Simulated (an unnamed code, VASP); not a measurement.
# AlAs: VASP beside the unnamed code, part 2 of 3

Wanted: the spread between two codes on one cell, functional and k mesh. The cell is taken from a series of VASP runs on this material, whose earlier steps may have relaxed, scaled or displaced it; both programs get it as it stands.

VASP 6.6.1 and the unnamed code.

So far: The starting structure; the unnamed code: zone-centre phonons, PBEsol.

## 3. VASP: zone-centre phonons, PBEsol

Level of this step: PBEsol; plane waves and PAW (As, Al) (VASP).

The same cell, functional and mesh now go to VASP, with its own data sets and cutoff.

Lines of VASP's logs that name or quote its potential files are left out.

File INCAR:

```
SYSTEM = AlAs
PREC = Accurate
ENCUT = 450
EDIFF = 1E-08
NELM = 100
ISMEAR = 0
SIGMA = 0.03
LREAL = .FALSE.
ALGO = Normal
GGA = PS
NBANDS = 10
LORBIT = 11
LWAVE = .FALSE.
LCHARG = .FALSE.
KPAR = 8
IBRION = 8
LEPSILON = .TRUE.
LPEAD = .TRUE.
ISIF = 2
```

File POSCAR:

```
AlAs
1.0
    0.0000000000      2.8407911667      2.8407911667
    2.8407911667      0.0000000000      2.8407911667
    2.8407911667      2.8407911667      0.0000000000
As Al
1 1
Direct
    0.7500000000      0.7500000000      0.7500000000
    0.0000000000      0.0000000000      0.0000000000
```

File KPOINTS:

```
Automatic mesh
0
Gamma
10 10 10
0 0 0
```

PAW data sets: As and Al (PBE family, release 64).

The run is started by

```
> mpirun -np 8 vasp_std
```

The log of the run:

```text
[banner, memory and clock lines left out]
running    8 mpi-ranks, on    1 nodes
 distrk:  each k-point on    1 cores,    8 groups
 distr:  one band on    1 cores,    1 groups

 POSCAR found type information on POSCAR AsAl
 POSCAR found :  2 types and       2 ions
|                                                                             |
|           W    W    AA    RRRRR   N    N  II  N    N   GGGG   !!!           |
|           W    W   A  A   R    R  NN   N  II  NN   N  G    G  !!!           |
|           W    W  A    A  R    R  N N  N  II  N N  N  G       !!!           |
|           W WW W  AAAAAA  RRRRR   N  N N  II  N  N N  G  GGG   !            |
|           WW  WW  A    A  R   R   N   NN  II  N   NN  G    G                |
|           W    W  A    A  R    R  N    N  II  N    N   GGGG   !!!           |
|                                                                             |
|     For optimal performance we recommend to set                             |
|       NCORE = 2 up to number-of-cores-per-socket                            |
|     NCORE specifies how many cores store one orbital (NPAR=cpu/NCORE).      |
|     This setting can greatly improve the performance of VASP for DFT.       |
|     The default, NCORE=1 might be grossly inefficient on modern             |
|     multi-core architectures or massively parallel machines. Do your        |
|     Unfortunately you need to use the default for GW and RPA                |
|     calculations (for HF NCORE is supported but not extensively tested      |
|     yet).                                                                   |
|                                                                             |

|                                                                             |
|               ----> ADVICE to this user running VASP <----                  |
|                                                                             |
|     You enforced a specific xc type in the INCAR file but a different       |
|     [... a line on the potential file left out ...]
|     I HOPE YOU KNOW WHAT YOU ARE DOING!                                     |
|                                                                             |

 LDA part: xc-table for (Slater+PW92), standard interpolation
 POSCAR, INCAR and KPOINTS ok, starting setup
 FFT: planning ... GRIDC
 FFT: planning ... GRID_SOFT
 FFT: planning ... GRID
 WAVECAR not read
 entering main loop
       N       E                     dE             d eps       ncg     rms          rms(c)
DAV:   1     0.105857714162E+02    0.10586E+02   -0.27757E+03   948   0.526E+02
DAV:   2    -0.950741297813E+01   -0.20093E+02   -0.19099E+02  1260   0.832E+01
DAV:   3    -0.103254664616E+02   -0.81805E+00   -0.81657E+00  1200   0.173E+01
DAV:   4    -0.103306887609E+02   -0.52223E-02   -0.52221E-02  1128   0.159E+00
DAV:   5    -0.103307657756E+02   -0.77015E-04   -0.77014E-04  1114   0.187E-01    0.324E+00
DAV:   6    -0.101127803942E+02    0.21799E+00   -0.36600E-01  1004   0.232E+00    0.184E+00
DAV:   7    -0.100669418864E+02    0.45839E-01   -0.17485E-01  1114   0.172E+00    0.650E-01
DAV:   8    -0.100651684446E+02    0.17734E-02   -0.11101E-02   996   0.522E-01    0.941E-02
DAV:   9    -0.100651845626E+02   -0.16118E-04   -0.50641E-04  1070   0.129E-01    0.466E-02
DAV:  10    -0.100652334288E+02   -0.48866E-04   -0.61439E-05  1050   0.464E-02    0.605E-03
DAV:  11    -0.100652350133E+02   -0.15845E-05   -0.45844E-06  1142   0.111E-02    0.523E-03
DAV:  12    -0.100652349337E+02    0.79611E-07   -0.17717E-06  1028   0.587E-03    0.317E-03
DAV:  13    -0.100652349323E+02    0.13731E-08   -0.17563E-07  1022   0.200E-03    0.117E-03
DAV:  14    -0.100652349427E+02   -0.10344E-07   -0.37240E-08  1024   0.877E-04    0.186E-04
DAV:  15    -0.100652349390E+02    0.36763E-08   -0.54029E-10   526   0.166E-04
   1 F= -.10065235E+02 E0= -.10065235E+02  d E =-.106369E-15
 Linear response reoptimize wavefunctions to high precision
DAV:   1    -0.100652349366E+02    0.24388E-08   -0.86965E-11   562   0.582E-05
DAV:   2    -0.100652349366E+02   -0.98339E-11   -0.85053E-12   528   0.219E-05
 Linear response to external field (no local field effect), progress :
  Direction:   1
       N       E                     dE             d eps       ncg     rms          rms(c)
RMM:   1    -0.138198071511E+01   -0.13820E+01   -0.59445E+00   546   0.354E+00
RMM:   2    -0.141339570925E+01   -0.31415E-01   -0.15018E-02   564   0.634E-01
RMM:   3    -0.141351315355E+01   -0.11744E-03   -0.19961E-04   564   0.768E-02
RMM:   4    -0.141351501576E+01   -0.18622E-05   -0.66341E-06   564   0.137E-02
RMM:   5    -0.141351508608E+01   -0.70319E-07   -0.30788E-07   564   0.297E-03
RMM:   6    -0.141351508723E+01   -0.11449E-08   -0.89744E-09   549   0.648E-04
 change of polarisation eV/A/(eV/A) component  1 :     2.827     1.580     0.307
 dielectric tensor                  component  1 :    12.157     6.236     1.213
 Linear response to external field (no local field effect), progress :
  Direction:   2
       N       E                     dE             d eps       ncg     rms          rms(c)
RMM:   1    -0.144718978427E+01   -0.14472E+01   -0.62165E+00   556   0.361E+00
RMM:   2    -0.147977867104E+01   -0.32589E-01   -0.17811E-02   564   0.671E-01
[...]
Linear response to external field, progress :
  Direction:   1
       N       E                     dE             d eps       ncg     rms          rms(c)
RMM:   1    -0.113364588798E+01   -0.11336E+01   -0.47833E+00  1950   0.322E+00
RMM:   2    -0.116055948595E+01   -0.26914E-01   -0.13053E-02  2052   0.582E-01    0.147E+00
RMM:   3    -0.111168300287E+01    0.48876E-01   -0.35964E-02  5131   0.845E-01    0.820E-01
RMM:   4    -0.115269253469E+01   -0.41010E-01   -0.36886E-02  7195   0.906E-01    0.156E-01
RMM:   5    -0.116945644288E+01   -0.16764E-01   -0.11037E-03  5304   0.207E-01    0.225E-02
RMM:   6    -0.117004532020E+01   -0.58888E-03   -0.32425E-05  6672   0.316E-02    0.134E-02
RMM:   7    -0.117072485772E+01   -0.67954E-03   -0.71357E-06  5779   0.174E-02    0.121E-03
RMM:   8    -0.117073539517E+01   -0.10537E-04   -0.32197E-07  6510   0.211E-03    0.473E-04
RMM:   9    -0.117073156716E+01    0.38280E-05   -0.65585E-09  6329   0.893E-04    0.941E-05
RMM:  10    -0.117073436672E+01   -0.27996E-05    0.17216E-08  6320   0.160E-04    0.521E-05
RMM:  11    -0.117073318175E+01    0.11850E-05    0.18529E-08  4903   0.487E-05    0.507E-06
 change of polarisation eV/A/(eV/A) component  1 :     2.150     0.616     0.357
 dielectric tensor                  component  1 :     9.484     2.429     1.407
 Linear response to external field, progress :
  Direction:   2
       N       E                     dE             d eps       ncg     rms          rms(c)
RMM:   1    -0.113363725830E+01   -0.11336E+01   -0.47832E+00  1950   0.322E+00
RMM:   2    -0.116055907835E+01   -0.26922E-01   -0.13056E-02  2052   0.582E-01    0.147E+00
RMM:   3    -0.111168356855E+01    0.48876E-01   -0.36006E-02  5131   0.845E-01    0.820E-01
RMM:   4    -0.115269394304E+01   -0.41010E-01   -0.36931E-02  7195   0.906E-01    0.156E-01
RMM:   5    -0.116945664957E+01   -0.16763E-01   -0.11059E-03  5307   0.207E-01    0.225E-02
RMM:   6    -0.117004543921E+01   -0.58879E-03   -0.32802E-05  6671   0.316E-02    0.134E-02
RMM:   7    -0.117072475568E+01   -0.67932E-03   -0.72033E-06  5780   0.174E-02    0.121E-03
RMM:   8    -0.117073538023E+01   -0.10625E-04   -0.35108E-07  6512   0.211E-03    0.473E-04
RMM:   9    -0.117073151717E+01    0.38631E-05   -0.30769E-08  6334   0.892E-04    0.948E-05
RMM:  10    -0.117073431919E+01   -0.28020E-05   -0.41693E-08  6318   0.161E-04    0.521E-05
RMM:  11    -0.117073320665E+01    0.11125E-05    0.38716E-08  4842   0.478E-05    0.838E-06
 change of polarisation eV/A/(eV/A) component  2 :     0.543     2.150     0.351
 dielectric tensor                  component  2 :     2.144     9.484     1.386
 Linear response to external field, progress :
  Direction:   3
       N       E                     dE             d eps       ncg     rms          rms(c)
RMM:   1    -0.113371167660E+01   -0.11337E+01   -0.47839E+00  1950   0.322E+00
RMM:   2    -0.116055783460E+01   -0.26846E-01   -0.13059E-02  2052   0.582E-01    0.147E+00
RMM:   3    -0.111168240433E+01    0.48875E-01   -0.36016E-02  5132   0.845E-01    0.820E-01
RMM:   4    -0.115268935635E+01   -0.41007E-01   -0.36914E-02  7193   0.906E-01    0.156E-01
RMM:   5    -0.116945824983E+01   -0.16769E-01   -0.11035E-03  5304   0.207E-01    0.225E-02
RMM:   6    -0.117004466436E+01   -0.58641E-03   -0.32315E-05  6668   0.316E-02    0.134E-02
RMM:   7    -0.117072478755E+01   -0.68012E-03   -0.71181E-06  5777   0.173E-02    0.121E-03
RMM:   8    -0.117073536147E+01   -0.10574E-04   -0.32729E-07  6513   0.211E-03    0.473E-04
RMM:   9    -0.117073151756E+01    0.38439E-05   -0.25324E-08  6325   0.892E-04    0.946E-05
RMM:  10    -0.117073431765E+01   -0.28001E-05   -0.43089E-08  6322   0.161E-04    0.522E-05
RMM:  11    -0.117073319637E+01    0.11213E-05    0.36630E-08  4834   0.477E-05    0.807E-06
 change of polarisation eV/A/(eV/A) component  3 :     0.445     0.527     2.150
 dielectric tensor                  component  3 :     1.757     2.078     9.484
 Linear response DOF=           2
 Linear response progress:
  Degree of freedom:   1/  2
       N       E                     dE             d eps       ncg     rms          rms(c)
RMM:   1    -0.447570165897E-01   -0.44757E-01    0.87493E-02  7736   0.116E+00
RMM:   2    -0.449691690368E-01   -0.21215E-03   -0.97115E-04  5429   0.191E-01    0.853E-02
RMM:   3    -0.451216215740E-01   -0.15245E-03   -0.94293E-05  5614   0.416E-02    0.488E-02
RMM:   4    -0.455115228882E-01   -0.38990E-03   -0.78027E-05  5545   0.379E-02    0.617E-03
RMM:   5    -0.455045415155E-01    0.69814E-05   -0.55676E-06  5772   0.741E-03    0.211E-03
RMM:   6    -0.454988460927E-01    0.56954E-05   -0.50022E-08  5943   0.107E-03    0.129E-03
RMM:   7    -0.454952219082E-01    0.36242E-05   -0.90530E-08  5799   0.550E-04    0.162E-04
RMM:   8    -0.454949123346E-01    0.30957E-06   -0.38552E-08  5998   0.124E-04    0.341E-05
RMM:   9    -0.454950164770E-01   -0.10414E-06    0.83844E-09  5932   0.404E-05    0.677E-06
RMM:  10    -0.454950284950E-01   -0.12018E-07    0.10754E-08  6320   0.952E-06    0.415E-06
RMM:  11    -0.454950331929E-01   -0.46979E-08    0.19131E-08  5565   0.564E-06    0.123E-06
 first order change of Fermi-energy   0.14049E-02
 force on displaced ion       1 direction 1 :  -9.109   0.000   0.000
 Born effective charge ion    1 direction 1 :  -2.143   0.000   0.000
 Linear response progress:
  Degree of freedom:   2/  2
       N       E                     dE             d eps       ncg     rms          rms(c)
RMM:   1    -0.700459811191E-02   -0.70046E-02    0.12650E-03  8139   0.535E-01
RMM:   2    -0.594400216943E-02    0.10606E-02   -0.56537E-04  5326   0.134E-01    0.474E-02
RMM:   3    -0.586872797914E-02    0.75274E-04   -0.15579E-05  5604   0.278E-02    0.293E-02
RMM:   4    -0.582177088495E-02    0.46957E-04   -0.31931E-05  5462   0.229E-02    0.215E-03
RMM:   5    -0.581163598529E-02    0.10135E-04   -0.21374E-06  5780   0.313E-03    0.848E-04
RMM:   6    -0.580764763985E-02    0.39883E-05   -0.46122E-07  5714   0.119E-03    0.292E-04
RMM:   7    -0.580712811508E-02    0.51952E-06   -0.24323E-07  5799   0.338E-04    0.682E-05
RMM:   8    -0.580710838386E-02    0.19731E-07   -0.82355E-09  5875   0.690E-05    0.274E-05
RMM:   9    -0.580710271361E-02    0.56702E-08    0.21596E-08  5881   0.273E-05    0.402E-06
 first order change of Fermi-energy  -0.11395E-02
 force on displaced ion       2 direction 1 :  -9.112  -0.000  -0.000
 Born effective charge ion    2 direction 1 :   2.142   0.000   0.000
 Born effective charges drift removed
 Linear response finished
```

(Part 2 of 3 ends here.)

[Lines on the potential files, build, host, timing and source positions are cut from VASP's logs without a mark.]

[Logs are printed without paths, hosts, clocks, repeated set-up lines and the standing remarks that a program may print on its own settings, such as how far it seeks lower states.]

[Hosts, paths, dates, database ids (printed as entryN), source tags and the programs' standing remarks are cut or masked in the printed files.]
